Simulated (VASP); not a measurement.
# CrIr (P-6m2) in VASP: single point with PBEsol

Aim: the single point of CrIr with PBEsol.

Everything below comes from runs of VASP 6.6.1. Logs are shortened: lines on timing, memory, paths and dates and some standing lists are left out, and cuts for length are marked.

**1. The cell of the first run**

It takes space group P-6m2 (No. 187, hexagonal). Conventional cell: a = 2.668 Å, b = 2.668 Å, c = 4.200 Å, α = 90.00°, β = 90.00°, γ = 120.00°. Within 3.4 Å of Cr (site symmetry -6m2) lie 6 Ir at 2.60 Å and 6 Cr at 2.67 Å. Within 3.4 Å of Ir (site symmetry -6m2) lie 6 Cr at 2.60 Å and 6 Ir at 2.67 Å.

**2. Single point, PBEsol**

Input file INCAR:

```
PREC = Accurate
ENCUT = 520
EDIFF = 1E-6
ISMEAR = 0
SIGMA = 0.15
LREAL = F
LASPH = T
NELM = 100
ALGO = Fast
ISIF = 2
LWAVE = F
LCHARG = F
GGA = PS
NBANDS = 18
```

Input file KPOINTS:

```
regular mesh
0
Gamma
  24 24 12
```

Input file POSCAR:

```
CrIr
1.0
    2.6675331477      0.0000000000      0.0000000000
   -1.3337665739      2.3101514714      0.0000000000
    0.0000000000      0.0000000000      4.1997431500
Cr Ir
1 1
Direct
    0.6666666667      0.3333333333      0.0000000000
    0.3333333333      0.6666666667      0.5000000000
```

Potentials or basis: VASP PAW PBE potentials, release 64 (Cr_pv, Ir).

The run is started by

```bash
$ cat potpaw_PBE.64/Cr_pv/POTCAR potpaw_PBE.64/Ir/POTCAR > POTCAR
$ mpirun -np 1 vasp_std > vasp.out
```

OUTCAR:

```text
PREC = Accurate
   ENCUT = 520
   EDIFF = 1E-6
   ISMEAR = 0
   LREAL = F
   LASPH = T
   NELM = 100
   ISIF = 2
   GGA = PS

 ion  position               nearest neighbor table
   1  0.667  0.333  0.000-   2 2.60   2 2.60   2 2.60   2 2.60   2 2.60   2 2.60
   2  0.333  0.667  0.500-   1 2.60   1 2.60   1 2.60   1 2.60   1 2.60   1 2.60

  LATTYP: Found a hexagonal cell.
 ALAT       =     2.6675331477
 C/A-ratio  =     1.5743921134

  Lattice vectors:

 A1 = (   2.6675331477,   0.0000000000,   0.0000000000)
 A2 = (  -1.3337665739,   2.3101514714,   0.0000000000)
 A3 = (   0.0000000000,   0.0000000000,   4.1997431500)

Analysis of symmetry for initial positions (statically):
=====================================================================
 Subroutine PRICEL returns:
 Original cell was already a primitive cell.

 Routine SETGRP: Setting up the symmetry group for a
 hexagonal supercell.

 Subroutine GETGRP returns: Found 12 space group operations
 (whereof 12 operations were pure point group operations)
 out of a pool of 24 trial point group operations.

The static configuration has the point symmetry D_3h.

Analysis of symmetry for dynamics (positions and initial velocities):
=====================================================================
 Subroutine PRICEL returns:
 Original cell was already a primitive cell.

 Routine SETGRP: Setting up the symmetry group for a
 hexagonal supercell.

 Subroutine GETGRP returns: Found 12 space group operations
 (whereof 12 operations were pure point group operations)
 out of a pool of 24 trial point group operations.

The dynamic configuration has the point symmetry D_3h.

 Subroutine INISYM returns: Found 12 space group operations
 (whereof 12 operations are pure point group operations),
 and found     1 'primitive' translations

----------------------------------------------------------------------------------------

                                     Primitive cell

  volume of cell :      25.8805

  direct lattice vectors                    reciprocal lattice vectors
     2.667533148  0.000000000  0.000000000     0.374878191  0.216436024  0.000000000
    -1.333766574  2.310151471  0.000000000     0.000000000  0.432872049  0.000000000
     0.000000000  0.000000000  4.199743150     0.000000000  0.000000000  0.238109800

  length of vectors
     2.667533148  2.667533148  4.199743150     0.432872049  0.432872049  0.238109800

  position of ions in fractional coordinates (direct lattice)
     0.666666667  0.333333333  0.000000000
     0.333333333  0.666666667  0.500000000

  ion indices of the primitive-cell ions
   primitive index   ion index
                 1           1
                 2           2

----------------------------------------------------------------------------------------

 KPOINTS: regular mesh

Automatic generation of k-mesh.
 Grid dimensions read from file:
 generate k-points for:   24   24   12

 Generating k-lattice:

  Cartesian coordinates                     Fractional coordinates (reciprocal lattice)
     0.015619925  0.009018168  0.000000000     0.041666667 -0.000000000  0.000000000
     0.000000000  0.018036335  0.000000000     0.000000000  0.041666667  0.000000000
     0.000000000  0.000000000  0.019842483     0.000000000  0.000000000  0.083333333

  Length of vectors
     0.018036335  0.018036335  0.019842483

  Shift w.r.t. Gamma in fractional coordinates (k-lattice)
     0.000000000  0.000000000  0.000000000

 Subroutine IBZKPT returns following result:
 ===========================================

 Found    427 irreducible k-points:

 Following reciprocal coordinates:
            Coordinates               Weight
  0.000000  0.000000  0.000000      1.000000
  0.041667 -0.000000  0.000000      6.000000
  0.083333 -0.000000  0.000000      6.000000
  0.125000  0.000000  0.000000      6.000000
  0.166667  0.000000  0.000000      6.000000
  0.208333  0.000000  0.000000      6.000000
[... 16 lines left out ...]
  0.416667  0.041667  0.000000     12.000000
  0.458333  0.041667  0.000000     12.000000
 [... further k-points ...]
   k-points           NKPTS =    427   k-points in BZ     NKDIM =    427   number of bands    NBANDS=     18
   number of dos      NEDOS =    301   number of ions     NIONS =      2
   total plane-waves  NPLWV =  12800
   dimension x,y,z NGX =    20 NGY =   20 NGZ =   32
   dimension x,y,z NGXF=    40 NGYF=   40 NGZF=   64
   ions per type =               1   1
   NGX,Y,Z   is equivalent  to a cutoff of  12.46, 12.46, 12.67 a.u.
   NGXF,Y,Z  is equivalent  to a cutoff of  24.93, 24.93, 25.33 a.u.
 SYSTEM =  unknown system
   PREC   = accura    normal or accurate (medium, high low for compatibility)
   ISTART =      0    job   : 0-new  1-cont  2-samecut
   ICHARG =      2    charge: 1-file 2-atom 10-const
   ISPIN  =      1    spin polarized calculation?
   LNONCOLLINEAR =      F non collinear calculations
   LSORBIT =      F    spin-orbit coupling
   LASPH  =      T    aspherical Exc in radial PAW
   ENCUT  =  520.0 eV  38.22 Ry    6.18 a.u.   4.96  4.96  7.81*2*pi/ulx,y,z
   NELM   =    100;   NELMIN=  2; NELMDL= -5     # of ELM steps
   EDIFF  = 0.1E-05   stopping-criterion for ELM
   LREAL  =      F    real-space projection
   EDIFFG = 0.1E-04   stopping-criterion for IOM
   NSW    =      0    number of steps for IOM
   IBRION =     -1    ionic relax: 0-MD 1-quasi-New 2-CG
   NFREE  =      0    steps in history (QN), initial steepest desc. (CG)
   ISIF   =      2    stress and relaxation
   ISYM   =      2    0-nonsym 1-usesym 2-fastsym
   POTIM  = 0.5000    time-step for ionic-motion
   TEBEG  =    0.0;   TEEND  =   0.0 temperature during run
   PSTRESS=    0.0 pullay stress
   NELECT =      21.0000    total number of electrons
   NUPDOWN=      -1.0000    fix difference up-down
   EMIN   =  10.00;   EMAX   =-10.00  energy-range for DOS
   EFERMI =   0.00;   METHOD = LEGACY
   ISMEAR =     0;   SIGMA  =   0.15  broadening in eV -4-tet -1-fermi 0-gaus
   EFERMI_NEDOS =   21; number of points for ismear=-14 and -15
   IALGO  =     68    algorithm
   IMIX   =      4    mixing-type and parameters
     AMIX     =   0.40;   BMIX     =  1.00
     AMIX_MAG =   1.60;   BMIX_MAG =  1.00
  volume/ion in A,a.u.               =      12.94        87.33
  Fermi-wavevector in a.u.,A,eV,Ry     =   1.526946  2.885509 31.722843  2.331563
  Thomas-Fermi vector in A             =   2.634909
   LORBIT       =      0    0 simple, 1 ext, 2 COOP (PROOUT), +10 PAW based schemes
   GGA     = PS    functional components
   LHFCALC =     F    Hartree Fock is set to
   AEXX    =    0.0000 exact exchange contribution
   IVDW    =     0    specifies the selected vdW correction
   LEPSILON=     F    determine dielectric tensor
   LRPA    =     F    only Hartree local field effects (RPA)
 non-spin polarized calculation
 RMM-DIIS sequential band-by-band and
 Gauss-broadening in eV      SIGMA  =   0.15
  energy-cutoff  :      520.00
  volume of cell :       25.88
 maximum number of plane-waves:       717
 NGX is ok and might be reduce to    20
   NGX =  9   NGY =  9   NGZ = 15

 number of electron      21.0000000 magnetization

 Free energy of the ion-electron system (eV)
  ---------------------------------------------------
  ext. energy  EPLUGINS =         0.00000000
  ---------------------------------------------------
  free energy    TOTEN  =       -20.36398814 eV

  energy without entropy =      -20.34335879  energy(sigma->0) =      -20.35367346

 E-fermi :  10.2676     XC(G=0): -13.9234

 val. band max:       10.2648651108   @ k =   0.1250   0.0000   0.0000
 cond. band min:      10.2683332961   @ k =   0.2083   0.0417   0.0833
 fundamental gap:      0.0034681853
 Fermi energy:        10.2676266168

 k-point     1 :       0.0000    0.0000    0.0000
  band No.  band energies     occupation
      1     -32.7043      2.00000
      2     -32.3158      2.00000
      3     -32.3158      2.00000
      4       0.3140      2.00000
      5       3.8385      2.00000
      6       6.8523      2.00000
[... 10 lines left out ...]
     17      19.2766      0.00000
     18      25.8789      0.00000

 k-point     2 :       0.0417   -0.0000    0.0000
  band No.  band energies     occupation
      1     -32.7034      2.00000
      2     -32.3236      2.00000
      3     -32.3176      2.00000
      4       0.3872      2.00000
      5       3.8841      2.00000
      6       6.7874      2.00000
[... 10 lines left out ...]
     17      19.2690      0.00000
     18      25.9994      0.00000

 k-point     3 :       0.0833   -0.0000    0.0000
  band No.  band energies     occupation
      1     -32.7007      2.00000
      2     -32.3462      2.00000
      3     -32.3228      2.00000
      4       0.6032      2.00000
      5       4.0164      2.00000
      6       6.6124      2.00000
[... 10 lines left out ...]
     17      19.2466      0.00000
     18      26.3187      0.00000

 k-point     4 :       0.1250    0.0000    0.0000
  band No.  band energies     occupation
      1     -32.6965      2.00000
      2     -32.3821      2.00000
      3     -32.3311      2.00000
      4       0.9496      2.00000
      5       4.2201      2.00000
      6       6.3770      2.00000
[... 10 lines left out ...]
     17      19.2104      0.00000
     18      26.6126      0.00000

 k-point     5 :       0.1667    0.0000    0.0000
  band No.  band energies     occupation
      1     -32.6909      2.00000
      2     -32.4286      2.00000
      3     -32.3418      2.00000
      4       1.4035      2.00000
      5       4.4591      2.00000
      6       6.1544      2.00000
[... 10 lines left out ...]
     17      19.1637      0.00000
     18      26.1706      0.00000

 k-point     6 :       0.2083    0.0000    0.0000
  band No.  band energies     occupation
      1     -32.6844      2.00000
      2     -32.4825      2.00000
      3     -32.3543      2.00000
      4       1.9252      2.00000
      5       4.6586      2.00000
      6       6.0553      2.00000
[... 10 lines left out ...]
     17      19.1125      0.00000
     18      24.9580      0.00000

 k-point     7 :       0.2500    0.0000    0.0000
  band No.  band energies     occupation
      1     -32.6774      2.00000
      2     -32.5400      2.00000
      3     -32.3677      2.00000
      4       2.4474      2.00000
      5       4.7460      2.00000
      6       6.1861      2.00000
[... 10 lines left out ...]
     17      19.0644      0.00000
     18      23.5414      0.00000

 k-point     8 :       0.2917   -0.0000    0.0000
  band No.  band energies     occupation
      1     -32.6704      2.00000
      2     -32.5971      2.00000
      3     -32.3811      2.00000
      4       2.8637      2.00000
      5       4.8031      2.00000
      6       5.7083      2.00000
[... 10 lines left out ...]
     17      19.0178      0.00000
     18      22.1156      0.00000
[... 229 lines left out ...]
     17      19.0519      0.00000
     18      22.8171      0.00000

 k-point    20 :       0.2917    0.0417    0.0000
  band No.  band energies     occupation
      1     -32.6667      2.00000
      2     -32.6244      2.00000
      3     -32.3912      2.00000
      4       3.0623      2.00000
      5       4.8884      2.00000
      6       5.4950      2.00000
[... 10 lines left out ...]
     17      19.0022      0.00000
     18      21.4270      0.00000

 k-point    21 :       0.3333    0.0417    0.0000
  band No.  band energies     occupation
      1     -32.6730      2.00000
      2     -32.6606      2.00000
      3     -32.4033      2.00000
      4       3.1698      2.00000
      5       5.1077      2.00000
      6       5.1408      2.00000
[... 10 lines left out ...]
     17      19.2347      0.00000
     18      20.3294      0.00000

 k-point    22 :       0.3750    0.0417    0.0000
  band No.  band energies     occupation
      1     -32.7124      2.00000
      2     -32.6556      2.00000
      3     -32.4131      2.00000
      4       3.1444      2.00000
      5       4.8704      2.00000
      6       5.3581      2.00000
[... 10 lines left out ...]
     17      19.9936      0.00000
     18      20.0008      0.00000

 k-point    23 :       0.4167    0.0417    0.0000
  band No.  band energies     occupation
      1     -32.7402      2.00000
      2     -32.6521      2.00000
      3     -32.4200      2.00000
      4       3.0867      2.00000
      5       4.6880      2.00000
      6       5.5432      2.00000
[... 10 lines left out ...]
     17      20.5796      0.00000
     18      23.2037      0.00000

 k-point    24 :       0.4583    0.0417    0.0000
  band No.  band energies     occupation
      1     -32.7546      2.00000
      2     -32.6503      2.00000
      3     -32.4236      2.00000
      4       3.0483      2.00000
      5       4.5962      2.00000
      6       5.6350      2.00000
[... 10 lines left out ...]
     17      20.9143      0.00000
     18      22.9035      0.00000

 [... further k-points ...]

------------------------ aborting loop because EDIFF is reached ----------------------------------------

  FORCE on cell =-STRESS in cart. coord.  units (eV):
  Direction    XX          YY          ZZ          XY          YZ          ZX
  --------------------------------------------------------------------------------------
  -------------------------------------------------------------------------------------
  Total       -0.7218833     -0.7218833     -0.8742630      0.0000000     -0.0000000      0.0000000
  in kB      -44.6894016    -44.6894016    -54.1227269      0.0000000     -0.0000000      0.0000000
  external PRESSURE =     -47.8338433 kB  Pullay stress =       0.0000000 kB

 VOLUME and BASIS-vectors are now :
 -----------------------------------------------------------------------------
  energy-cutoff  :      520.00
  volume of cell :       25.88
      direct lattice vectors                 reciprocal lattice vectors
     2.667533148  0.000000000  0.000000000     0.374878191  0.216436024  0.000000000
    -1.333766574  2.310151471  0.000000000     0.000000000  0.432872049  0.000000000
     0.000000000  0.000000000  4.199743150     0.000000000  0.000000000  0.238109800

 POSITION                                       TOTAL-FORCE (eV/Angst)
 -----------------------------------------------------------------------------------
      1.33377      0.77005      0.00000        -0.000000      0.000000      0.000000
     -0.00000      1.54010      2.09987         0.000000     -0.000000      0.000000
 -----------------------------------------------------------------------------------
    total drift:                                0.000000     -0.000000      0.000000

  FREE ENERGIE OF THE ION-ELECTRON SYSTEM (eV)
  ---------------------------------------------------
  free  energy   TOTEN  =       -20.3639881393 eV

  energy  without entropy=      -20.3433587890  energy(sigma->0) =      -20.35367346
```

Wall time 4.2 min (1 thread of Intel Xeon 8259CL, shared host); peak memory 0.32 GiB.

What came out:

- Free energy: -20.3640 eV
- Pressure: -4.8 GPa
- Band gap on the k mesh: zero (an odd number of electrons rules out a gap without spin polarisation)

Stress tensor (GPa, compression positive):
```
-4.47  0.00  0.00
 0.00 -4.47  0.00
 0.00  0.00 -5.41
```

Caveat: the cell stands under tension; the PAW data sets were made with another functional, which shifts forces and pressure a little; spin-orbit coupling is left out, which moves the levels of the heavy elements; the run has no spin polarisation. Spin polarisation is off, so any magnetic state and its effect on volume and gap are missing.
